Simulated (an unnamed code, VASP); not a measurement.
# Cross-check of SrB6 between VASP and the unnamed code, part 2 of 2

Aim: how closely do two programs agree when they are given the same cell, functional and k mesh?

VASP 6.6.1 and the unnamed code.

So far: Starting point; VASP: band structure, HSE06.

The database entry behind the starting cell differs from later determinations by our own check (about 0.2 % short, old inner coordinate), so it need not match the best structure at ambient conditions.

### 3. The unnamed code: band structure, HSE06

Level of this step: the unnamed code beside VASP: Kohn-Sham DFT, plane waves, HSE06 (unnamed code).

The unnamed code runs on its default PAW (the set named soft_2) files.

The same cell, functional, mesh and smearing now go to the unnamed code, which takes its cutoff from its data sets.

Input file input.yaml:

```yaml
crystal:
  lattice:
    - [4.19, 0.0, 0.0]
    - [0.0, 4.19, 0.0]
    - [0.0, 0.0, 4.19]
  atoms:
    - { symbol: Sr, position: [0.0, 0.0, 0.0] }
    - { symbol: B, position: [0.5, 0.5, 0.207] }
    - { symbol: B, position: [0.5, 0.5, 0.793] }
    - { symbol: B, position: [0.207, 0.5, 0.5] }
    - { symbol: B, position: [0.793, 0.5, 0.5] }
    - { symbol: B, position: [0.5, 0.207, 0.5] }
    - { symbol: B, position: [0.5, 0.793, 0.5] }
hamiltonian:
  xc: { exchange: pbe, correlation: pbe, exx: { coeff: 0.25, omega: 0.2 } }
  pseudopotentials: { kind: paw }
kpoints:
  mp_grid: { grid: [3, 3, 3] }
  band_path:
    path:
      - [0.0, 0.0, 0.0]
      - [0.0, 0.3, 0.0]
      - [0.0, 0.5, 0.0]
      - [0.3, 0.5, 0.0]
      - [0.5, 0.5, 0.0]
      - [0.2, 0.2, 0.0]
      - [0.1, 0.1, 0.1]
      - [0.4, 0.4, 0.4]
      - [0.4, 0.5, 0.4]
      - [0.1, 0.5, 0.1]
      - [0.5, 0.5, 0.1]
      - [0.5, 0.5, 0.5]
    npoints: 1
scf:
  occupations: { method: gaussian, width: 0.02 }
  n_extra_bands: 9
output:
  forces: true
  stress: true
  eigenvalues: true
  write_density: true
  write_potential: true
  elf: true
  volumetric_format: npy
```

On the command line:

```sh
> dft run input.yaml --threads 4 --pin off --max-ram 9216MiB --backend cpu --events-out ev --progress --plain --runs-dir out
```

Numbers of over 12 decimals in the logs are rounded to 6 here.

Log:

```text
Warning: output.stress: scf.convergence.dr2_threshold = 1e-7 eV (the SCF's general default) is looser than the 7e-10 eV advised for a printed stress (1e-10 eV for each atom of the cell: 7). What an SCF threshold leaves in a stress goes as its square root, and in the free energy as the threshold itself, and one threshold admits the most on a small cell: [figures from the program's tests cut] Set scf.convergence.dr2_threshold to 7e-10 eV or tighter. The threshold is an SCF's pass mark: one that does not reach it within its budget of iterations ends unconverged, or closes short of it on a stop that the run arms, and scf.convergence.dr2_threshold's page says what that costs each kind of run
Warning: output.stress: scf.exx.energy_threshold = 1e-6 eV is looser than the 7e-8 eV advised for a stress under a hybrid functional (1e-8 eV for each atom of the cell: 7). Every SCF of the exchange loop can meet its threshold on dr2 while the loop round them stops early: no threshold on dr2 bounds what that leaves in the stress. Set scf.exx.energy_threshold to 7e-8 eV or tighter. The threshold is the loop's pass mark: a loop that does not reach it within its budget of cycles ends unconverged, and scf.exx.energy_threshold's page has the law
scf.n_extra_bands = 9 over 14 filled bands (N_el = 28.0): the run solves 23 bands
Engine: dft, aarch64-unknown-linux-gnu
Pseudopotentials: kind: paw
Pseudopotential: Sr, paw, valence charge 10, recommended cutoff 420 eV (normal), Sr.paw
Pseudopotential: B, paw, valence charge 3, recommended cutoff 420 eV (normal), B.paw
Functional definition: unnamed
  parameter a_1 = 0.25
  parameter omega_1 = 0.2/angstrom
  exchange = pbe_x + (-a_1)*pbe_x_sr(omega_1) + a_1*exact_x_sr(omega_1)
  correlation = pbe_c
Crystal: 7 atoms, lattice volume = 73.560 Å³
Basis set: ecut = 420 eV, 1419 PW (Γ), exchange–correlation on 60×60×60 points (8 copies of the dense FFT grid, shifted against one another)
Bands: 23, of which v1, the nominal top of the filled ones, is band 14 counted from 1 (13 counted from 0)
Symmetry: 48 space group operations
Space group: Pm-3m (ITA 221), of the structure as read, at distance tolerance 4.2e-5 Å
k-points: 4 of 27
Non-local potential: Sr, projectors of the file, l = 0: 3, l = 1: 2, l = 2: 2
Non-local potential: B, projectors of the file, l = 0: 2, l = 1: 2, l = 2: 1
PAW form: soft (Blöchl's): semilocal exchange-correlation on the pseudo side does not see the compensation charge
PAW frozen core: Sr, regenerated for the run's functional, and the local potential with it (the file was generated under x = pbe(κ = 0.804, μ = 0.219515), c = pbe(β = 0.066725))
PAW frozen core: B, regenerated for the run's functional, and the local potential with it (the file was generated under x = pbe(κ = 0.804, μ = 0.219515), c = pbe(β = 0.066725))
PAW one-centre angular grid: Sr, 110 points (default); XC on 64 Gauss nodes
PAW one-centre angular grid: B, 110 points (default); XC on 64 Gauss nodes
Initial density: superposition of atomic densities (neutral atoms: chi_scale 0, normalization atom), corrected by the library's trained network
Initial wavefunctions: pseudopotential atomic-orbital guess
Functional: x = pbe(κ = 0.804, μ = 0.219515), c = pbe(β = 0.066725), warm-up for x = pbe(κ = 0.804, μ = 0.219515) + 0.25 (exact − pbe) at short range (hse, ω = 0.2 Å⁻¹), c = pbe(β = 0.066725)
SCF iter   1: F=—  HF=-4482.711231 eV  |F-HF|=—  |Δ(HF+E_count)|=         —  Δρ=1.95e-3  dr2=4.57e-3  ethr=1.77e-3  ⟨swp⟩=9.8  Hψ=530  notcnv=0
preconditioner: auto → none  [insulator: Δε(μ)=0.738 eV  Ē_g=13.706 eV  σ=0.020 eV  W_gap=1.00  n_scr=18 (ndim 8)  ℏωp=22.1 eV  f_vac=0.000  D(μ)=0.00/eV (n_scr^D=0)]
iter 2 solved again at ethr=1.41e-6 eV; its pass at ethr=1.63e-5 eV (dr2=3.94e-4 eV) is discarded
SCF iter   2: F=—  HF=-4482.711368 eV  |F-HF|=—  |Δ(HF+E_count)|=   1.37e-4  Δρ=8.89e-4  dr2=3.90e-4  ethr=1.41e-6  ⟨swp⟩=3.8  Hψ=432  notcnv=0
SCF iter   3: F=—  HF=-4482.711585 eV  |F-HF|=—  |Δ(HF+E_count)|=   2.17e-4  Δρ=4.41e-4  dr2=6.92e-5  ethr=1.39e-6  ⟨swp⟩=3.0  Hψ=159  notcnv=0
SCF iter   4: F=-4482.711714 eV  HF=-4482.711704 eV  |F-HF|=1.06e-5  |Δ(HF+E_count)|=   1.19e-4  Δρ=1.34e-4  dr2=7.21e-6  ethr=2.47e-7  ⟨swp⟩=2.0  Hψ=153  notcnv=0
SCF 1 stopped early in 4 iterations: F = -4482.711714 eV  dr2 = 7.21e-6
  greatest PAW one-centre occupation: 0.986 electrons in one spin orbital (limit 2), on the Sr atom at site 0 (counted from 0), in its partial waves of l = 0
Initial density: handed on by an earlier stage of this run
Initial wavefunctions: those handed on with the density
Functional: x = pbe(κ = 0.804, μ = 0.219515) + 0.25 (exact − pbe) at short range (hse, ω = 0.2 Å⁻¹), c = pbe(β = 0.066725)
Exchange kernel: α = 0.2500, screened, ω = 0.2000 Å⁻¹, Wigner–Seitz truncation, v(0) = 1060.4939 eV·Å³, q-mesh 3×3×3, nearest image of the exchange supercell L = 12.57 Å, pair-density grid 20×20×20, without the augmentation charges, whose exchange is taken in its separable form by FFT convolution over the k-point mesh (sized by the pseudopotential files, 30×30×30 at the most), smooth part of the exact exchange by density-matrix convolution
Frozen-core exchange: fock
SCF iter   1: F=—  HF=-4486.144477 eV  |F-HF|=—  |Δ(HF+E_count)|=         —  Δρ=3.83e-3  dr2=6.72e-3  ethr=2.58e-7  ⟨swp⟩=9.2  Hψ=530  notcnv=0
preconditioner: auto → none  [insulator: Δε(μ)=1.321 eV  Ē_g=15.529 eV  σ=0.020 eV  W_gap=1.00  n_scr=18 (ndim 8)  ℏωp=22.1 eV  f_vac=0.000  D(μ)=0.00/eV (n_scr^D=0)]
SCF iter   2: F=—  HF=-4486.141729 eV  |F-HF|=—  |Δ(HF+E_count)|=   2.75e-3  Δρ=1.78e-3  dr2=1.45e-3  ethr=2.58e-7  ⟨swp⟩=4.0  Hψ=277  notcnv=0
SCF iter   3: F=—  HF=-4486.145872 eV  |F-HF|=—  |Δ(HF+E_count)|=   4.14e-3  Δρ=4.86e-4  dr2=1.97e-4  ethr=2.58e-7  ⟨swp⟩=4.0  Hψ=272  notcnv=0
SCF iter   4: F=—  HF=-4486.145804 eV  |F-HF|=—  |Δ(HF+E_count)|=   6.79e-5  Δρ=8.35e-5  dr2=1.54e-5  ethr=2.58e-7  ⟨swp⟩=3.0  Hψ=189  notcnv=0
SCF iter   5: F=—  HF=-4486.145838 eV  |F-HF|=—  |Δ(HF+E_count)|=   3.44e-5  Δρ=6.26e-5  dr2=2.24e-6  ethr=4.24e-8  ⟨swp⟩=3.0  Hψ=199  notcnv=0
SCF iter   6: F=-4486.145838 eV  HF=-4486.145838 eV  |F-HF|=1.39e-7  |Δ(HF+E_count)|=   6.42e-7  Δρ=1.56e-5  dr2=3.17e-7  ethr=7.40e-9  ⟨swp⟩=2.8  Hψ=182  notcnv=0
SCF 2 stopped early in 6 iterations: F = -4486.145838 eV  dr2 = 3.17e-7
  Residual-converged pass: ⟨swp⟩=3.5  Hψ=206  notcnv=0  max |occ|·‖R‖ = 5.6e-6 eV (tolerance 6.7e-6 eV)  dr2=3.16e-7  dr2_onsite=4.03e-9  max |Δocc| = 0.0e0
  greatest PAW one-centre occupation: 0.987 electrons in one spin orbital (limit 2), on the Sr atom at site 0 (counted from 0), in its partial waves of l = 0
hybrid outer 1: dexx = +5.099e-3 eV, tail = 5.94e-6 eV
Exchange kernel: α = 0.2500, screened, ω = 0.2000 Å⁻¹, Wigner–Seitz truncation, v(0) = 1060.4939 eV·Å³, q-mesh 3×3×3, nearest image of the exchange supercell L = 12.57 Å, pair-density grid 20×20×20, without the augmentation charges, whose exchange is taken in its separable form by FFT convolution over the k-point mesh (sized by the pseudopotential files, 30×30×30 at the most), smooth part of the exact exchange by density-matrix convolution
Frozen-core exchange: fock
SCF iter   1: F=—  HF=-4486.145852 eV  |F-HF|=—  |Δ(HF+E_count)|=         —  Δρ=2.18e-5  dr2=8.97e-8  ethr=1.06e-7  ⟨swp⟩=5.0  Hψ=249  notcnv=0
preconditioner: auto → none  [insulator: Δε(μ)=1.330 eV  Ē_g=15.535 eV  σ=0.020 eV  W_gap=1.00  n_scr=18 (ndim 8)  ℏωp=22.1 eV  f_vac=0.000  D(μ)=0.00/eV (n_scr^D=0)]
SCF iter   2: F=—  HF=-4486.145852 eV  |F-HF|=—  |Δ(HF+E_count)|=   1.43e-8  Δρ=1.06e-5  dr2=2.56e-8  ethr=3.07e-10  ⟨swp⟩=3.5  Hψ=199  notcnv=0
SCF iter   3: F=—  HF=-4486.145852 eV  |F-HF|=—  |Δ(HF+E_count)|=   7.42e-9  Δρ=2.25e-6  dr2=6.77e-9  ethr=7.79e-11  ⟨swp⟩=3.0  Hψ=166  notcnv=0
SCF iter   4: F=-4486.145852 eV  HF=-4486.145852 eV  |F-HF|=7.29e-10  |Δ(HF+E_count)|=   2.77e-8  Δρ=1.00e-6  dr2=9.40e-10  ethr=9.30e-12  ⟨swp⟩=4.0  Hψ=250  notcnv=0
SCF 3 converged in 4 iterations: F = -4486.145852 eV  dr2 = 9.40e-10
  Residual-converged pass: ⟨swp⟩=3.0  Hψ=167  notcnv=0  max |occ|·‖R‖ = 7.5e-7 eV (tolerance 8.3e-7 eV)  dr2=9.39e-10  dr2_onsite=9.09e-11  max |Δocc| = 0.0e0
hybrid outer 2: dexx = +7.370e-8 eV, tail = 4.07e-9 eV, Δε = 7.43e-4 eV (about 1.99e-5 eV left of the loop's levels), ΔF = 8.66e-5 eV/Å (tail 9.23e-5)
NSCF: frozen V_eff on 12 k-points
hybrid SCF converged: 2 outer / 10 inner (+4 warm-up), last move |dexx| = 7.37e-8 eV, tail = 4.07e-9 eV
Stability not checked: this state was not tested for a lower state beside it, because the functional holds exact exchange (a hybrid, or Hartree-Fock), whose exchange loop this test does not read (fock_operator; see scf.lower_state_search)
Free energy (F): -4486.145852 eV
Frozen-core exchange: fock
Harris-Foulkes:  -4486.145852 eV  (|F-HF|=7.29e-10)
Internal energy: -4486.145852 eV  (E = F + TS)
E sigma→0 (E₀):  -4486.145852 eV
Fermi energy:    8.953103 eV
--- Per-component energies (eV) ---
  E_band       = -65.224812
  E_kinetic    = 546.353186
  E_local      = -746.714631  (includes V_loc(G=0)·N_el)
  E_nonlocal   = 268.405644
  E_hartree    = 177.858062
  E_xc         = -298.810560
  E_vxc        = -317.931929  (∫ρ·V_xc dr)
  E_exx        = -56.171362  (= α·E_x^exact, valence–valence)
  E_paw        = -3184.275037  (= ΣΔE_a)
  E_vpaw       = -58.710347  (= ΣTr[D̂ρ^β])
  E_aug_tail   = -0.000017  (compensation charges beyond the density's cutoff)
  E_ewald      = -1192.343668
  E_core_change = -0.447470  (= ΣΔE_core)
  E_smearing   = -0.000000  (= −TS)
  E_closure    = -0.000000  (closes the sum)
  Σ components = -4486.145852   (vs F -4486.145852, Δ=0.00e0)
--- Forces (eV/Å), atoms counted from 1 ---
  atom   1  Sr    -0.00000000    -0.00000000    -0.00000000
  atom   2  B     -0.00000000     0.00000000    -0.51073931
  atom   3  B      0.00000000     0.00000000     0.51073931
  atom   4  B     -0.51073931     0.00000000     0.00000000
  atom   5  B      0.51073931    -0.00000000     0.00000000
  atom   6  B     -0.00000000    -0.51073931     0.00000000
  atom   7  B      0.00000000     0.51073931     0.00000000
  max |Σ_I F_I| component: 6.66e-16 eV/Å
--- Stress (GPa, compression-positive) ---
        0.565029      -0.000000       0.000000
       -0.000000       0.565029       0.000000
       -0.000000       0.000000       0.565029
  P = ⅓ Tr σ = 0.5650 GPa (5.650 kbar)
--- Band table (eV) ---
  k-point 0: bands = [... 10 lower, 2.7260, 8.0242, 8.0242, 8.0242, 12.2732, 12.2732, 12.2732, 13.5690, ... 5 higher]
  k-point 1: bands = [... 10 lower, 5.7480, 6.5099, 6.5099, 8.2881, 9.6181, 13.1828, 13.1828, 14.0409, ... 5 higher]
  k-point 2: bands = [... 10 lower, 5.8272, 5.9939, 6.1249, 6.5450, 11.7785, 12.0315, 14.8545, 15.3768, ... 5 higher]
  k-point 3: bands = [... 10 lower, 4.8600, 6.0952, 6.4365, 6.4365, 14.2621, 14.2621, 14.9421, 15.0370, ... 5 higher]
```

It took 19 s on 4 threads of Arm Neoverse V1, shared host; peak memory 0.55 GiB; 67 s of CPU time.

### 4. Differences

Known differences besides the potentials themselves: exact exchange at q = 0 is treated differently, which shows on coarse meshes; VASP keeps PBE cores, the unnamed code makes them for the functional; VASP takes a coarser grid for exact exchange (PRECFOCK = Fast). Total energies have different zeros and are not compared.

Both answers:

```csv
quantity,unnamed code,VASP,difference
gap over the path points (eV),0.733,0.722,+0.011
```

Forces (eV/Å; atoms numbered as in POSCAR):

```csv
atom,"unnamed code x, y, z","VASP x, y, z"
Sr1,"0.000, 0.000, 0.000","0.000, 0.000, 0.000"
B2,"0.000, 0.000, -0.511","0.000, 0.000, -0.538"
B3,"0.000, 0.000, 0.511","0.000, 0.000, 0.538"
B4,"-0.511, 0.000, 0.000","-0.538, 0.000, 0.000"
B5,"0.511, 0.000, 0.000","0.538, 0.000, 0.000"
B6,"0.000, -0.511, 0.000","0.000, -0.538, 0.000"
B7,"0.000, 0.511, 0.000","0.000, 0.538, 0.000"
```

Levels at points of the path, from each program's valence-band top (eV; 4 filled, then empty):

```csv
k (reciprocal lattice),unnamed code,VASP
0.000 0.000 0.000,-5.66 -0.36 -0.36 -0.36 3.89 3.89 3.89,-5.67 -0.37 -0.37 -0.37 3.91 3.91 3.91
0.000 0.300 0.000,-2.97 -1.73 -1.73 -0.14 1.44 4.83 4.83,-2.97 -1.73 -1.73 -0.14 1.43 4.83 4.83
0.000 0.500 0.000,-2.25 -2.25 -1.76 0.00 0.73 4.64 4.64,-2.25 -2.25 -1.76 0.00 0.72 4.63 4.63
0.300 0.500 0.000,-2.68 -2.63 -1.95 -1.54 2.85 4.42 6.87,-2.68 -2.64 -1.96 -1.54 2.85 4.42 6.86
0.500 0.500 0.000,-2.81 -2.81 -1.45 -1.45 4.38 4.38 6.25,-2.82 -2.82 -1.44 -1.44 4.39 4.39 6.24
0.200 0.200 0.000,-3.77 -2.11 -1.53 -0.76 3.15 3.37 5.87,-3.77 -2.12 -1.54 -0.77 3.15 3.37 5.87
0.100 0.100 0.100,-4.93 -1.02 -1.02 -0.57 3.68 3.68 4.13,-4.93 -1.02 -1.02 -0.57 3.68 3.68 4.15
0.400 0.400 0.400,-3.85 -1.65 -1.40 -1.40 6.36 7.02 7.02,-3.86 -1.65 -1.40 -1.40 6.36 7.01 7.01
0.400 0.500 0.400,-3.86 -1.56 -1.39 -1.11 6.25 6.80 7.17,-3.87 -1.56 -1.39 -1.11 6.25 6.80 7.17
0.100 0.500 0.100,-2.73 -2.61 -1.63 -0.67 1.43 4.81 5.25,-2.73 -2.62 -1.63 -0.67 1.42 4.80 5.25
```

The forces differ by 15 meV/Å r.m.s., which is 5.1 % of the r.m.s. force of 0.29 eV/Å (both taken over all components). Among the levels compared at these points, filled levels agree within 12 meV and empty ones within 33 meV.

### 5. What the set-up changes

Further runs change the set-up of one program: the unnamed code's method, potentials or start, or VASP's data sets, cutoff or form of LDA. The table gives the unnamed code less VASP for each quantity, since a change that brings one quantity closer may part another.

```csv
run,r.m.s. force difference (meV/Å),gap over the path points (eV)
as above,15,0.011
cores kept as stored,17,0.013
The unnamed code's larger PAW set (cutoff 760 eV),11,0.012
norm-conserving potentials (cutoff 1116 eV),17,-0.020
```

Wall times of the further runs, in the table's order: the unnamed code 19 s, the unnamed code 35 s and the unnamed code 46 s, on 4 threads of Arm Neoverse V1, shared host.

### 6. Outcome

```yaml
r_m_s_force_difference_band_structure_hse06: 5.1 % of the r.m.s. force
```

What this shows: The r.m.s. force difference is 5.1 % of the r.m.s. force (band structure, HSE06), beyond the 3 % picked in this series as the mark of a large difference. Band structure, HSE06, the unnamed code's larger PAW set (cutoff 760 eV): r.m.s. force difference goes from 15 to 11 meV/Å. Band structure, HSE06, norm-conserving potentials (cutoff 1116 eV): the difference in gap over the path points goes from 0.011 to -0.020 eV. Such differences can come from data sets, numerical settings and the points named under the comparisons, not from the functional's error against experiment.

[Lines on the potential files, build, host, timing and source positions are cut from VASP's logs without a mark.]

[Logs are printed without paths, hosts, clocks, repeated set-up lines and the standing remarks that a program may print on its own settings, such as how far it seeks lower states.]

[Hosts, paths, dates, database ids (printed as entryN), source tags and the programs' standing remarks are cut or masked in the printed files.]
